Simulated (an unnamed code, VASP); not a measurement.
# TaP in two plane-wave programs

Aim: how closely do two programs agree when they are given the same cell, functional and k mesh?

Program: the unnamed code. Level of theory: plane waves, with VASP 6.6.1 beside it; zone-centre phonons at PBEsol. Results are calculated unless marked as measured.

## Step 1: Starting point

Symmetry: I4_1md, No. 109, tetragonal system. Conventional cell: a = 3.311 Å, b = 3.311 Å, c = 11.283 Å, α = 90.00°, β = 90.00°, γ = 90.00°. Nearest to Ta lie 6 P at 2.51 to 2.52 Å. Nearest to P lie 6 Ta at 2.51 to 2.52 Å. Farther neighbours are not listed.

As a file:

```cif
data_structure
_symmetry_space_group_name_H-M 'P 1'
_symmetry_Int_Tables_number 1
_cell_length_a 6.1080
_cell_length_b 6.1080
_cell_length_c 6.1080
_cell_angle_alpha 148.547
_cell_angle_beta 148.547
_cell_angle_gamma 45.078
_cell_volume 61.85
loop_
_atom_site_label
_atom_site_type_symbol
_atom_site_fract_x
_atom_site_fract_y
_atom_site_fract_z
_atom_site_occupancy
Ta1 Ta 0.74937 0.74937 0.00000 1
Ta2 Ta 0.49937 0.99937 0.50000 1
P3 P 0.16663 0.16663 0.00000 1
P4 P 0.91663 0.41663 0.50000 1
```

## Step 2: unnamed code: zone-centre phonons, PBEsol

The unnamed code runs on its default PAW (the set named soft_2) files.

Second derivatives magnify differences that forces hide, and they need a tight electronic threshold.

input.yaml

```yaml
crystal:
  lattice:
    - [-1.6555521585, 1.6555521585, 5.6414966145]
    - [1.6555521585, -1.6555521585, 5.6414966145]
    - [1.6555521585, 1.6555521585, -5.6414966145]
  atoms:
    - { symbol: Ta, position: [0.7493740882, 0.7493740882, 0.0] }
    - { symbol: Ta, position: [0.4993740882, 0.9993740882, 0.5] }
    - { symbol: P, position: [0.1666279018, 0.1666279018, 0.0] }
    - { symbol: P, position: [0.9166279018, 0.4166279018, 0.5] }
hamiltonian:
  xc: pbesol
  pseudopotentials: { kind: paw }
kpoints:
  mp_grid: { grid: [14, 14, 14] }
scf:
  occupations: { method: gaussian, width: 0.05 }
phonons:
  method: dfpt
  qpoints: [[0, 0, 0]]
```

Command:

```bash
$ dft run input.yaml --threads 4 --pin off --max-ram 9216MiB --backend cpu --events-out ev --progress --plain --runs-dir out
```

Numbers of over 12 decimals in the logs are rounded to 6 here.

What it wrote:

```text
zone centre: on kpoints.mp_grid the ground state, and the responses unless they are solved on pairs of k-points, stand on 428 of the mesh's 2744 k-points, reduced under 4 symmetry operations, with k and −k counted as one. Each operation leaves every solved displacement unchanged or reverses it
Engine: dft, aarch64-unknown-linux-gnu
Pseudopotentials: kind: paw
Pseudopotential: Ta, paw, valence charge 13, recommended cutoff 420 eV (normal), Ta.paw
Pseudopotential: P, paw, valence charge 5, recommended cutoff 420 eV (normal), P.paw
Functional definition: PBEsol
  exchange = pbesol_x
  correlation = pbesol_c
Crystal: 4 atoms, lattice volume = 61.850 Å³
Basis set: ecut = 420 eV, 1215 PW (Γ), exchange–correlation on 96×96×96 points (8 copies of the dense FFT grid, shifted against one another)
Bands: 22, of which v1, the nominal top of the filled ones, is band 18 counted from 1 (17 counted from 0)
Symmetry: 8 space group operations
k-points: 428 of 2744 (irreducible under 4 space group operations, time reversal used)
Non-local potential: Ta, projectors of the file, l = 0: 3, l = 1: 2, l = 2: 2, l = 3: 1
Non-local potential: P, projectors of the file, l = 0: 2, l = 1: 2, l = 2: 2
PAW form: soft (Blöchl's): semilocal exchange-correlation on the pseudo side does not see the compensation charge
PAW frozen core: Ta, regenerated for the run's functional, and the local potential with it (the file was generated under x = pbe(κ = 0.804, μ = 0.219515), c = pbe(β = 0.066725))
PAW frozen core: P, regenerated for the run's functional, and the local potential with it (the file was generated under x = pbe(κ = 0.804, μ = 0.219515), c = pbe(β = 0.066725))
PAW one-centre angular grid: Ta, 590 points (default); XC on 64 Gauss nodes
PAW one-centre angular grid: P, 110 points (default); XC on 64 Gauss nodes
Initial density: superposition of atomic densities (neutral atoms: chi_scale 0, normalization atom), corrected by the library's trained network
Initial wavefunctions: pseudopotential atomic-orbital guess
Functional: x = pbesol(κ = 0.804, μ = 0.123457), c = pbesol(β = 0.046)
SCF iter   1: F=—  HF=-21097.221068 eV  |F-HF|=—  |Δ(HF+E_count)|=         —  Δρ=7.11e-3  dr2=1.61e-2  ethr=1.77e-3  ⟨swp⟩=5.9  Hψ=48202  notcnv=0
preconditioner: auto → Kerker (q_TF=auto, 2.493 Å⁻¹)  [metal: Δε(μ)=0.035 eV  Ē_g=7.286 eV  σ=0.050 eV  W_gap=0.38  n_scr=12 (ndim 8)  ℏωp=21.1 eV  f_vac=0.000  D(μ)=0.37/eV (n_scr^D=0)]
SCF iter   2: F=—  HF=-21097.220502 eV  |F-HF|=—  |Δ(HF+E_count)|=   5.66e-4  Δρ=4.13e-3  dr2=5.49e-3  ethr=4.46e-5  ⟨swp⟩=1.1  Hψ=12878  notcnv=0
SCF iter   3: F=—  HF=-21097.220199 eV  |F-HF|=—  |Δ(HF+E_count)|=   3.03e-4  Δρ=4.34e-4  dr2=1.21e-4  ethr=1.52e-5  ⟨swp⟩=2.8  Hψ=13890  notcnv=0
SCF iter   4: F=—  HF=-21097.220169 eV  |F-HF|=—  |Δ(HF+E_count)|=   2.99e-5  Δρ=1.08e-4  dr2=5.89e-6  ethr=3.36e-7  ⟨swp⟩=2.7  Hψ=14261  notcnv=0
SCF iter   5: F=—  HF=-21097.220170 eV  |F-HF|=—  |Δ(HF+E_count)|=   8.59e-7  Δρ=1.56e-5  dr2=1.26e-7  ethr=1.64e-8  ⟨swp⟩=2.2  Hψ=13294  notcnv=0
SCF iter   6: F=—  HF=-21097.220154 eV  |F-HF|=—  |Δ(HF+E_count)|=   1.67e-5  Δρ=2.69e-6  dr2=3.49e-9  ethr=3.49e-10  ⟨swp⟩=2.5  Hψ=15647  notcnv=0
SCF iter   7: F=—  HF=-21097.220154 eV  |F-HF|=—  |Δ(HF+E_count)|=  5.20e-10  Δρ=4.08e-7  dr2=8.62e-11  ethr=9.69e-12  ⟨swp⟩=2.2  Hψ=14508  notcnv=0
SCF iter   8: F=-21097.220154 eV  HF=-21097.220154 eV  |F-HF|=7.28e-12  |Δ(HF+E_count)|=  3.64e-12  Δρ=7.08e-8  dr2=3.58e-12  ethr=1.00e-12  ⟨swp⟩=6.0  Hψ=42380  notcnv=0
SCF 1 converged in 8 iterations: F = -21097.220154 eV  dr2 = 3.58e-12
  greatest PAW one-centre occupation: 1.000 electrons in one spin orbital (limit 2), on the Ta atom at site 1 (counted from 0), in its partial waves of l = 0
DFPT response loops at Γ: preconditioner auto → Kerker (q_TF=auto, 2.493 Å⁻¹) (partly filled bands, converged f_vac=0.000); β = 1.00, the filter's whole step (`scf.mixing.beta` (0.50) is not read by the response loops under this deck's `scf.mixing.preconditioner`; to damp them name `kerker` or `kerker_dos`, under which they read `scf.mixing.beta`, and type it under 1.00, their step now; both keys bind the ground state too); Broyden in place of MSR1
SCF converged after 8 iterations
Free energy (F): -21097.220154 eV
Harris-Foulkes:  -21097.220154 eV  (|F-HF|=7.28e-12)
Internal energy: -21097.219675 eV  (E = F + TS)
E sigma→0 (E₀):  -21097.219914 eV
Entropy (-TS):   -0.000479 eV (-0.120 meV/atom)
Fermi energy:    16.225332 eV
--- Per-component energies (eV) ---
  E_band       = -201.631043
  E_kinetic    = 882.220969
  E_local      = -1390.795876  (includes V_loc(G=0)·N_el)
  E_nonlocal   = 102.590830
  E_hartree    = 493.730675
  E_xc         = -561.314032
  E_vxc        = -535.956687  (∫ρ·V_xc dr)
  E_paw        = -17654.248596  (= ΣΔE_a)
  E_vpaw       = -247.151904  (= ΣTr[D̂ρ^β])
  E_aug_tail   = 0.000309  (compensation charges beyond the density's cutoff)
  E_ewald      = -2969.923438
  E_core_change = 0.519485  (= ΣΔE_core)
  E_smearing   = -0.000479  (= −TS)
  E_closure    = 0.000000  (closes the sum)
  Σ components = -21097.220154   (vs F -21097.220154, Δ=0.00e0)
--- Band table (eV; the first three rows and the last of 428) ---
  k-point 0: bands = [... 14 lower, 13.6803, 14.2319, 14.6073, 14.6073, 17.2649, 18.2630, 18.8854, 19.5123]
  k-point 1: bands = [... 14 lower, 13.6024, 14.0612, 14.6369, 14.8275, 16.9904, 17.8190, 19.0604, 19.1182]
  k-point 2: bands = [... 14 lower, 13.1653, 14.2646, 15.0508, 15.1918, 16.5841, 16.9331, 18.7344, 19.5074]
  k-point 427: bands = [... 14 lower, 13.1966, 13.1966, 15.3581, 15.3581, 17.7237, 17.7237, 19.1147, 19.1147]
--- Phonons (Γ-DFPT): 6 representative perturbations + reference, on 428 of 2744 k-points (Σ response iterations 18) ---
  k mesh reduced under 4 symmetry operations, with k and −k counted as one. Each operation leaves every solved displacement unchanged or reverses it
  ASR residual: 1.946e-5 → 0.000e0 eV/Å²; symmetrization residual: 2.847e-6 eV/Å²
  ASR residual per site (eV/Å²): 1.95e-5 1.95e-5 5.52e-6 5.52e-6
  Γ frequencies (cm⁻¹): 0.00 0.00 0.00 143.45 143.45 189.17 333.10 333.10 371.35 373.11 373.11 409.46
  non-analytic LO–TO correction: not included (Born effective charges unavailable; polar crystals: no LO–TO splitting at Γ)
--- Phonons (arbitrary-q DFPT): 1 explicit q-point ---
  q = [0, 0, 0] (of the zone-centre solve; hermiticity 3.05e-7, symmetrization 1.04e-14): -0.00 0.00 0.00 143.45 143.45 189.17 333.10 333.10 371.35 373.11 373.11 409.46
  sum rule: each row above includes the acoustic sum rule's correction from the zone centre's row sums; it moved no ω² by more than (0.22 cm⁻¹)²
```

It took 3.5 min on 4 threads of Arm Neoverse V1, shared host; peak memory 2.2 GiB; 13 min of CPU time.

The column dr2 measures how far the density is from self-consistency, as an energy; F and HF (Harris–Foulkes) agree once it is small.

[end of part 1 of 3]

[Lines on the potential files, build, host, timing and source positions are cut from VASP's logs without a mark.]

[Logs are printed without paths, hosts, clocks, repeated set-up lines and the standing remarks that a program may print on its own settings, such as how far it seeks lower states.]

[Hosts, paths, dates, database ids (printed as entryN), source tags and the programs' standing remarks are cut or masked in the printed files.]
